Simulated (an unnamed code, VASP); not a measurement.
## TlCl in two plane-wave programs

One calculation is typed for both programs; each brings its own data sets. How far apart do they land? The cell is taken from a series of runs on this material, whose earlier steps may have relaxed, scaled, displaced or heated it; both programs get it as it stands.

Program: the unnamed code. Level of theory: plane waves, with VASP 6.6.1 beside it; BLYP with D3(BJ). Results are calculated unless marked as measured.

## (1) Starting point

Symmetry: Pm-3m, No. 221, cubic system. Conventional cell: a = 3.834 Å, b = 3.834 Å, c = 3.834 Å, α = 90.00°, β = 90.00°, γ = 90.00°. Nearest to Tl lie 8 Cl at 3.32 Å. Cl has 8 Tl at 3.32 Å nearest. Farther neighbours and most contacts between anions are not listed.

## (2) VASP: relaxation of cell and atoms, BLYP with D3(BJ)

The relaxed volume is the usual yardstick between codes: in a stiff, nearly cubic crystal its relative difference is about their pressure difference at one cell divided by the bulk modulus.

Lines of VASP's logs that name or quote its potential files are left out.

Contents of INCAR:

```
SYSTEM = TlCl
PREC = Accurate
ENCUT = 600
EDIFF = 1E-6
ISMEAR = 0
SIGMA = 0.02
LREAL = .False.
LASPH = .True.
NELM = 100
ALGO = Normal
ISIF = 3
LWAVE = .False.
LCHARG = .False.
GGA = B5
ALDAX = 1.0
AGGAX = 1.0
AGGAC = 1.0
ALDAC = 0.0
IVDW = 12
VDW_S6 = 1.0
VDW_S8 = 2.6996
VDW_A1 = 0.4298
VDW_A2 = 4.2359
IBRION = 2
NSW = 80
EDIFFG = -0.005
```

Contents of POSCAR:

```
TlCl
1.0
    3.8340000000      0.0000000000      0.0000000000
    0.0000000000      3.8340000000      0.0000000000
    0.0000000000      0.0000000000      3.8340000000
Tl Cl
1 1
Direct
    0.0000000000      0.0000000000      0.0000000000
    0.5000000000      0.5000000000      0.5000000000
```

Contents of KPOINTS:

```
Automatic mesh
0
Gamma
  6 6 6
  0 0 0
```

Potentials, in the order of the species: Tl_d and Cl (PBE family, release 64).

Command:

```sh
> mpirun -np 1 vasp_std > vasp.out
```

Numbers of over 12 decimals in the logs are rounded to 6 here.

The log of the run:

```text
[banner, memory and clock lines left out]
POSCAR found type information on POSCAR TlCl
 POSCAR found :  2 types and       2 ions
|                                                                             |
|                                                                             |
|     You enforced a specific xc type in the INCAR file but a different       |
|     [... a line on the potential file left out ...]
|     I HOPE YOU KNOW WHAT YOU ARE DOING!                                     |
|                                                                             |

 LDA part: xc-table for (Slater(with rela. corr.)+VWN5), standard interpolation
 POSCAR, INCAR and KPOINTS ok, starting setup
 FFT: planning ... GRIDC
 FFT: planning ... GRID_SOFT
 FFT: planning ... GRID
 WAVECAR not read
 entering main loop
N       E                     dE             d eps       ncg     rms          rms(c)
DAV:   1     0.113907724043E+03    0.11391E+03   -0.11138E+04   576   0.143E+03
DAV:   2    -0.682340836521E+00   -0.11459E+03   -0.11013E+03   662   0.281E+02
DAV:   3    -0.584052739951E+01   -0.51582E+01   -0.51446E+01   686   0.524E+01
DAV:   4    -0.587645549382E+01   -0.35928E-01   -0.35925E-01   650   0.523E+00
DAV:   5    -0.587696591560E+01   -0.51042E-03   -0.51042E-03   704   0.615E-01    0.310E+00
DAV:   6    -0.539228097789E+01    0.48468E+00   -0.10169E+00   644   0.647E+00    0.185E+00
DAV:   7    -0.536367184727E+01    0.28609E-01   -0.19463E-01   584   0.257E+00    0.126E+00
DAV:   8    -0.536337889907E+01    0.29295E-03   -0.25792E-02   620   0.128E+00    0.198E-01
DAV:   9    -0.536278327377E+01    0.59563E-03   -0.26135E-03   658   0.306E-01    0.110E-01
DAV:  10    -0.536298066127E+01   -0.19739E-03   -0.62180E-04   602   0.159E-01    0.355E-02
DAV:  11    -0.536298140068E+01   -0.73941E-06   -0.28196E-05   608   0.441E-02    0.100E-02
DAV:  12    -0.536298211517E+01   -0.71449E-06   -0.20407E-06   570   0.117E-02
   1 F= -.65581429E+01 E0= -.65581429E+01  d E =-.655814E+01
[... from here on, the cycles between the ionic steps are left out ...]
   2 F= -.66518065E+01 E0= -.66518065E+01  d E =-.936637E-01
   3 F= -.66872157E+01 E0= -.66872157E+01  d E =-.129073E+00
   4 F= -.66884842E+01 E0= -.66884842E+01  d E =-.130341E+00
   5 F= -.66894770E+01 E0= -.66894770E+01  d E =-.131334E+00
   6 F= -.66906763E+01 E0= -.66906763E+01  d E =-.132533E+00
   7 F= -.66912669E+01 E0= -.66912669E+01  d E =-.133124E+00
   8 F= -.66912966E+01 E0= -.66912966E+01  d E =-.133154E+00
   9 F= -.66912810E+01 E0= -.66912810E+01  d E =0.155434E-04
       N       E                     dE             d eps       ncg     rms          rms(c)
DAV:   1    -0.543339716697E+01   -0.66731E-03   -0.36566E-03   560   0.517E-01    0.814E-02
DAV:   2    -0.543323060588E+01    0.16656E-03   -0.38215E-04   560   0.150E-01    0.240E-02
DAV:   3    -0.543321001136E+01    0.20595E-04   -0.76030E-05   560   0.707E-02    0.168E-02
DAV:   4    -0.543320798191E+01    0.20295E-05   -0.24780E-06   560   0.126E-02    0.552E-03
DAV:   5    -0.543320757527E+01    0.40664E-06   -0.39252E-07   280   0.417E-03
  10 F= -.66912979E+01 E0= -.66912979E+01  d E =-.126786E-05
[... lines that VASP prints between these steps are left out, but for these:]
 ZBRENT: interpolating
 ZBRENT: bisectioning
 ZBRENT: interpolating
 ZBRENT: bisectioning
 ZBRENT: interpolating
 ZBRENT: accuracy reached
 reached required accuracy - stopping structural energy minimisation
```

Parts of OUTCAR (step 2):

```text
 ion  position               nearest neighbor table
   1  0.000  0.000  0.000-   2 3.32   2 3.32   2 3.32   2 3.32   2 3.32   2 3.32   2 3.32   2 3.32

   2  0.500  0.500  0.500-   1 3.32   1 3.32   1 3.32   1 3.32   1 3.32   1 3.32   1 3.32   1 3.32

----------------------------------------------------------------------------------------

  volume of cell :      56.3581

  direct lattice vectors                    reciprocal lattice vectors
     3.834000000  0.000000000  0.000000000     0.260824204  0.000000000  0.000000000
     0.000000000  3.834000000  0.000000000     0.000000000  0.260824204  0.000000000
     0.000000000  0.000000000  3.834000000     0.000000000  0.000000000  0.260824204

 Following reciprocal coordinates:
            Coordinates               Weight
  0.000000  0.000000  0.000000      1.000000
  0.166667  0.000000  0.000000      6.000000
  0.333333  0.000000  0.000000      6.000000
  0.500000  0.000000  0.000000      3.000000
  0.166667  0.166667  0.000000     12.000000
  0.333333  0.166667  0.000000     24.000000
  0.500000  0.166667  0.000000     12.000000
  0.333333  0.333333  0.000000     12.000000
  0.500000  0.333333  0.000000     12.000000
  0.500000  0.500000  0.000000      3.000000
  0.166667  0.166667  0.166667      8.000000
  0.333333  0.166667  0.166667     24.000000
  0.500000  0.166667  0.166667     12.000000
  0.333333  0.333333  0.166667     24.000000
[...]
band No.  band energies     occupation
      1     -10.8604      2.00000
      2      -7.5517      2.00000
      3      -7.4483      2.00000
      4      -7.4442      2.00000
      5      -7.4289      2.00000
      6      -7.3990      2.00000
      7      -2.5916      2.00000
      8       0.8636      2.00000
      9       1.4075      2.00000
     10       1.7725      2.00000
     11       5.1754      0.00000
     12       8.0144      0.00000
     13       8.9339      0.00000
     14      11.7381      0.00000

 k-point     8 :       0.3333    0.3333    0.0000
  band No.  band energies     occupation
      1     -10.8471      2.00000
      2      -7.5272      2.00000
      3      -7.4298      2.00000
      4      -7.4295      2.00000
      5      -7.4255      2.00000
      6      -7.4079      2.00000
      7      -2.1262      2.00000
      8       0.0783      2.00000
      9       1.3408      2.00000
     10       1.3978      2.00000
     11       6.2430      0.00000
     12       7.3106      0.00000
     13       9.4430      0.00000
     14      11.8341      0.00000

 k-point     9 :       0.5000    0.3333    0.0000
  band No.  band energies     occupation
      1     -10.8186      2.00000
      2      -7.5192      2.00000
      3      -7.4406      2.00000
      4      -7.4256      2.00000
      5      -7.4243      2.00000
      6      -7.3746      2.00000
      7      -1.9094      2.00000
      8       0.0942      2.00000
      9       0.7277      2.00000
     10       1.4308      2.00000
     11       6.3412      0.00000
     12       7.2499      0.00000
     13       9.6475      0.00000
     14      11.4734      0.00000

 k-point    10 :       0.5000    0.5000    0.0000
  band No.  band energies     occupation
      1     -10.7976      2.00000
      2      -7.5091      2.00000
      3      -7.4368      2.00000
      4      -7.4368      2.00000
      5      -7.4149      2.00000
      6      -7.3418      2.00000
      7      -1.1568      2.00000
      8      -0.2192      2.00000
      9      -0.2192      2.00000
     10       1.4426      2.00000
     11       6.9981      0.00000
     12       6.9981      0.00000
     13      10.1679      0.00000
     14      10.8435      0.00000

------------------------ aborting loop because EDIFF is reached ----------------------------------------

 Edisp (eV)   -1.25809

 E8    (eV) :    -0.9515

  FORCE on cell =-STRESS in cart. coord.  units (eV):
  Direction    XX          YY          ZZ          XY          YZ          ZX
  --------------------------------------------------------------------------------------
  augment    81.61827    81.61827    81.61827    -0.00000     0.00000    -0.00000
  -------------------------------------------------------------------------------------
  Total      -0.00530    -0.00530    -0.00530     0.00000     0.00000    -0.00000
  in kB      -0.13915    -0.13915    -0.13915     0.00000     0.00000    -0.00000
  external pressure =       -0.14 kB  Pullay stress =        0.00 kB

 VOLUME and BASIS-vectors are now :
 -----------------------------------------------------------------------------
  energy-cutoff  :      600.00
  volume of cell :       61.08
      direct lattice vectors                 reciprocal lattice vectors
     3.938185942  0.000000000 -0.000000000     0.253924019  0.000000000 -0.000000000
    -0.000000000  3.938185942  0.000000000    -0.000000000  0.253924019  0.000000000
     0.000000000 -0.000000000  3.938185942     0.000000000 -0.000000000  0.253924019

 POSITION                                       TOTAL-FORCE (eV/Angst)
 -----------------------------------------------------------------------------------
      0.00000      0.00000      0.00000         0.000000      0.000000      0.000000
      1.96909      1.96909      1.96909        -0.000000     -0.000000      0.000000
 -----------------------------------------------------------------------------------
    total drift:                                0.000000      0.000000     -0.000000

  FREE ENERGIE OF THE ION-ELECTRON SYSTEM (eV)
  ---------------------------------------------------
  free  energy   TOTEN  =        -6.6912978549 eV

  energy  without entropy=       -6.6912978549  energy(sigma->0) =       -6.69129785

 reached required accuracy - stopping structural energy minimisation

[... 10 further parts left out ...]
```

## (3) the unnamed code: relaxation of cell and atoms, BLYP with D3(BJ)

The unnamed code runs on its default PAW (the set named soft_2) files.

The same cell, functional (in two slightly different forms), mesh and smearing now go to the unnamed code, which takes its cutoff from its data sets.

Contents of input.yaml:

```yaml
crystal:
  lattice:
    - [3.834, 0.0, 0.0]
    - [0.0, 3.834, 0.0]
    - [0.0, 0.0, 3.834]
  atoms:
    - { symbol: Tl, position: [0.0, 0.0, 0.0] }
    - { symbol: Cl, position: [0.5, 0.5, 0.5] }
kpoints:
  mp_grid: { grid: [6, 6, 6] }
hamiltonian:
  xc: blyp
  dispersion: d3bj
scf:
  occupations: { method: gaussian, width: 0.02 }
output:
  forces: true
  stress: true
  eigenvalues: true
relax:
  adjacent_minimum: "off"
  f_tol: 0.005
  max_steps: 60
  cell: { stress_tol: 0.03 }
```

Command:

```sh
> dft run input.yaml --threads 4 --pin off --max-ram 8192MiB --backend cpu --events-out ev --progress --plain --runs-dir out
```

The log of the run:

```text
Engine: dft, aarch64-unknown-linux-gnu
Pseudopotentials: kind: paw
Pseudopotential: Tl, paw, valence charge 13, recommended cutoff 420 eV (normal), Tl.paw
Pseudopotential: Cl, paw, valence charge 7, recommended cutoff 420 eV (normal), Cl.paw
Functional definition: BLYP
  parameter beta = 0.0042
  parameter a = 0.04918
  parameter b = 0.132
  parameter c = 0.2533
  parameter d = 0.349
  exchange = b88_x(beta = beta)
  correlation = lyp_c(a = a, b = b, c = c, d = d)
Crystal: 2 atoms, lattice volume = 56.358 Å³
Basis set: ecut = 420 eV, 1141 PW (Γ), exchange–correlation on 54×54×54 points (8 copies of the dense FFT grid, shifted against one another)
Bands: 14, of which v1, the nominal top of the filled ones, is band 10 counted from 1 (9 counted from 0)
Symmetry: 48 space group operations
Space group: Pm-3m (ITA 221), of the structure as read, at distance tolerance 3.8e-5 Å
k-points: 20 of 216
Non-local potential: Tl, projectors of the file, l = 0: 2, l = 1: 2, l = 2: 2, l = 3: 1
Non-local potential: Cl, projectors of the file, l = 0: 2, l = 1: 2, l = 2: 2
PAW form: soft (Blöchl's): semilocal exchange-correlation on the pseudo side does not see the compensation charge
PAW frozen core: Tl, regenerated for the run's functional, and the local potential with it (the file was generated under x = pbe(κ = 0.804, μ = 0.219515), c = pbe(β = 0.066725))
PAW frozen core: Cl, regenerated for the run's functional, and the local potential with it (the file was generated under x = pbe(κ = 0.804, μ = 0.219515), c = pbe(β = 0.066725))
PAW one-centre angular grid: Tl, 590 points (default); XC on 64 Gauss nodes
PAW one-centre angular grid: Cl, 110 points (default); XC on 64 Gauss nodes
Initial density: superposition of atomic densities (neutral atoms: chi_scale 0, normalization atom), corrected by the library's trained network
Initial wavefunctions: pseudopotential atomic-orbital guess
Functional: x = b88, c = lyp
SCF iter   1: F=—  HF=-12559.874302 eV  |F-HF|=—  |Δ(HF+E_count)|=         —  Δρ=5.89e-3  dr2=2.30e-2  ethr=1.77e-3  ⟨swp⟩=6.5  Hψ=1573  notcnv=0
preconditioner: auto → none  [insulator: Δε(μ)=2.253 eV  Ē_g=13.469 eV  σ=0.020 eV  W_gap=1.00  n_scr=6 (ndim 8)  ℏωp=22.1 eV  f_vac=0.000  D(μ)=0.00/eV (n_scr^D=0)  ε∞_Penn≈3.7]
SCF iter   2: F=—  HF=-12559.870642 eV  |F-HF|=—  |Δ(HF+E_count)|=   3.66e-3  Δρ=2.36e-3  dr2=6.13e-3  ethr=1.15e-4  ⟨swp⟩=2.1  Hψ=720  notcnv=0
SCF iter   3: F=—  HF=-12559.868729 eV  |F-HF|=—  |Δ(HF+E_count)|=   1.91e-3  Δρ=8.30e-4  dr2=2.79e-4  ethr=3.06e-5  ⟨swp⟩=2.0  Hψ=433  notcnv=0
SCF iter   4: F=—  HF=-12559.868746 eV  |F-HF|=—  |Δ(HF+E_count)|=   1.72e-5  Δρ=2.56e-4  dr2=6.85e-5  ethr=1.39e-6  ⟨swp⟩=2.0  Hψ=448  notcnv=0
SCF iter   5: F=—  HF=-12559.868728 eV  |F-HF|=—  |Δ(HF+E_count)|=   1.73e-5  Δρ=4.34e-5  dr2=1.39e-6  ethr=3.42e-7  ⟨swp⟩=2.0  Hψ=349  notcnv=0
SCF iter   6: F=—  HF=-12559.868728 eV  |F-HF|=—  |Δ(HF+E_count)|=   6.88e-8  Δρ=2.10e-5  dr2=4.69e-7  ethr=6.94e-9  ⟨swp⟩=2.1  Hψ=400  notcnv=0
SCF iter   7: F=-12559.868728 eV  HF=-12559.868728 eV  |F-HF|=1.16e-10  |Δ(HF+E_count)|=   8.06e-8  Δρ=7.60e-7  dr2=3.80e-10  ethr=5.00e-10  ⟨swp⟩=3.0  Hψ=1114  notcnv=0
WARN: dispersion: an atom stands within reach of a switch of its C6 between two reference coordination numbers of its element: through that C6 alone, e_disp changes by 0.025 eV or more while the distances to its neighbours run over a stretch of 0.05 Å that contains this geometry (sites counted from 0 in the run's list of atoms or, in a supercell that it derives, in that cell's: here a list of 2) — site 0 (Tl): coordination number 2.853 (about 2.38 to 3.32 with every neighbour 0.05 Å farther or nearer), switch near 2.436 between the references 2.942 (weight 0.97) and 1.930 (weight 0.03), e_disp changing by some 0.10 eV. [rest of the remark cut]
SCF 1 converged in 7 iterations: F = -12559.868728 eV  dr2 = 3.80e-10
  greatest PAW one-centre occupation: 0.967 electrons in one spin orbital (limit 2), on the Tl atom at site 0 (counted from 0), in its partial waves of l = 2
relax step   1: F+E_penalty+E_count = -12559.86872830 eV  Δ(F+E_penalty+E_count) = +0.000e0 eV  max|allowed force component| = 4.898e-30 eV/Å  Δτ_max = 0.0000 Å  P = +1.811 GPa  Ω = 56.358 Å³  (7 SCF iters, dr2 threshold 1.00e-7 eV, accepted)
[...]
relax step   7: F+E_penalty+E_count = -12560.17339859 eV  Δ(F+E_penalty+E_count) = -4.980e-4 eV  max|allowed force component| = 4.602e-31 eV/Å  Δτ_max = 0.0000 Å  P = +0.471 GPa  Ω = 69.719 Å³  energy of the carried Pulay correction = -1.608e-3 eV  (4 SCF iters, dr2 threshold 2.00e-7 eV, accepted)
[...]
relax step   8: F+E_penalty+E_count = -12560.17367104 eV  Δ(F+E_penalty+E_count) = -2.725e-4 eV  max|allowed force component| = 9.986e-30 eV/Å  Δτ_max = 0.0000 Å  P = -0.003 GPa  Ω = 69.923 Å³  energy of the carried Pulay correction = -1.630e-3 eV  (4 SCF iters, dr2 threshold 2.00e-7 eV, accepted)
[...]
relax step   9: F+E_penalty+E_count = -12560.17500312 eV  Δ(F+E_penalty+E_count) = -1.332e-3 eV  max|allowed force component| = 2.498e-30 eV/Å  Δτ_max = 0.0000 Å  P = +0.004 GPa  Ω = 69.923 Å³  stress off target by 4.22e-3 GPa  SCF on the basis re-selected at this cell (its energy is not comparable with the rows above)  (7 SCF iters)
basis re-selected at this cell: Δ(F+E_penalty+E_count) = -1.332e-3 eV, ΔP = +0.007 GPa vs the last step (what re-selecting the basis moved, of the pressure what is left beyond the Pulay correction that the steps carried, after the strain that the cell walked since its last selection, with what the two solves' SCF thresholds leave and, on support functions, any second-order correction that the steps lacked; it is no measure of the basis error at this ecutwfc). The dense FFT grid was sized anew with the basis: this SCF ran on 30×30×30 points, the steps before it on 27×27×27, so part of this shift can come from that change (see relax.cell in the input reference). [rest of the remark cut]
SCF converged after 7 iterations
Free energy (F): -12560.175003 eV
Harris-Foulkes:  -12560.175003 eV  (|F-HF|=1.82e-12)
Internal energy: -12560.175003 eV  (E = F + TS)
E sigma→0 (E₀):  -12560.175003 eV
Fermi energy:    4.185075 eV
--- Per-component energies (eV) ---
  E_band       = -74.907814
  E_kinetic    = 490.327811
  E_local      = -1345.738129  (includes V_loc(G=0)·N_el)
  E_nonlocal   = 345.426923
  E_hartree    = 478.560872
  E_xc         = -333.753649
  E_vxc        = -258.258433  (∫ρ·V_xc dr)
  E_paw        = -10857.405771  (= ΣΔE_a)
  E_vpaw       = -263.787857  (= ΣTr[D̂ρ^β])
  E_aug_tail   = 0.000125  (compensation charges beyond the density's cutoff)
  E_ewald      = -1336.030393
  E_disp       = -1.436656  (pairwise vdW)
  E_core_change = -0.126137  (= ΣΔE_core)
  E_smearing   = -0.000000  (= −TS)
  E_closure    = -0.000000  (closes the sum)
  Σ components = -12560.175003   (vs F -12560.175003, Δ=0.00e0)
--- Forces (eV/Å), atoms counted from 1 ---
  atom   1  Tl    -0.00000000    -0.00000000     0.00000000
  atom   2  Cl     0.00000000     0.00000000     0.00000000
  max |Σ_I F_I| component: 3.42e-30 eV/Å
--- Stress (GPa, compression-positive) ---
        0.004222      -0.000000       0.000000
       -0.000000       0.004222      -0.000000
        0.000000      -0.000000       0.004222
  P = ⅓ Tr σ = 0.0042 GPa (0.042 kbar)
--- Band table (eV; the first three rows and the last of 20) ---
  k-point 0: bands = [... 6 lower, -1.3215, 2.2630, 2.2630, 2.2630, 9.8073, 9.8073, 9.8073, 11.2986]
  k-point 1: bands = [... 6 lower, -1.3778, 2.3277, 2.3277, 2.3323, 8.2176, 9.6558, 9.6558, 11.4797]
  k-point 2: bands = [... 6 lower, -1.5016, 2.4629, 2.4629, 2.6233, 6.3347, 9.3370, 9.3370, 11.9872]
  k-point 19: bands = [... 6 lower, 0.2950, 1.8853, 1.8853, 1.8853, 6.0683, 6.0683, 6.0683, 14.8353]
--- Relaxed structure (8 steps of the walk, 7 accepted, 1 SCFs on fresh bases) ---
  F+E_penalty+E_count = -12560.17500312 eV   max|allowed force component| = 2.498e-30 eV/Å   (the final SCF, on the basis selected at the relaxed cell)
  cell:  # Å, volume = 69.9230 Å³
    - [4.119774, 0, 0]
    - [0, 4.119774, 0]
    - [0, 0, 4.119774]
  atoms:
    - { symbol: Tl, position: [0, 0, 0] }
    - { symbol: Cl, position: [0.500000, 0.500000, 0.500000] }
```

Run time: 3.7 s. Hardware: 4 threads of Arm Neoverse V1, shared host; peak memory 0.34 GiB.

## (4) Side by side

Known differences besides the potentials themselves: the cutoff is 420 eV in the unnamed code and 600 eV in VASP; the unnamed code makes its cores anew for this functional, VASP keeps those of its PBE data sets; VASP's log shows a relativistic correction to its local exchange, the unnamed code's none; the unnamed code adds a Pulay correction to the stress that steers its cell, VASP none. Total energies have different zeros and are not compared.

Compared:

```tsv
quantity	unnamed code	VASP	difference
volume (Å³)	69.92	61.08	+14.48 %
edge a after relaxation, in the typed setting (Å)	4.120	3.938	+4.61 %
```

## (5) Summary of results

```yaml
difference_in_volume_relaxation_of_cell_and_atoms_blyp_with_d3_bj: 14 %
```

**Reading.** The difference in volume is 14 % (relaxation of cell and atoms, BLYP with D3(BJ)), beyond the 1.2 % picked in this series as the mark of a large difference, as far as the stopping tolerances let one tell. The two walks of the relaxation of cell and atoms, BLYP with D3(BJ) pair probably ended in different structures or states, so their differences don't measure the programs' agreement. What causes the difference of the relaxation of cell and atoms, BLYP with D3(BJ) pair stays open here. Such differences can come from data sets, numerical settings and the points named under the comparisons, not from the functional's error against experiment.

[Lines on the potential files, build, host, timing and source positions are cut from VASP's logs without a mark.]

[Logs are printed without paths, hosts, clocks, repeated set-up lines and the standing remarks that a program may print on its own settings, such as how far it seeks lower states.]

[Hosts, paths, dates, database ids (printed as entryN), source tags and the programs' standing remarks are cut or masked in the printed files.]

[VASP runs that did not converge can be left out without a line of their own.]
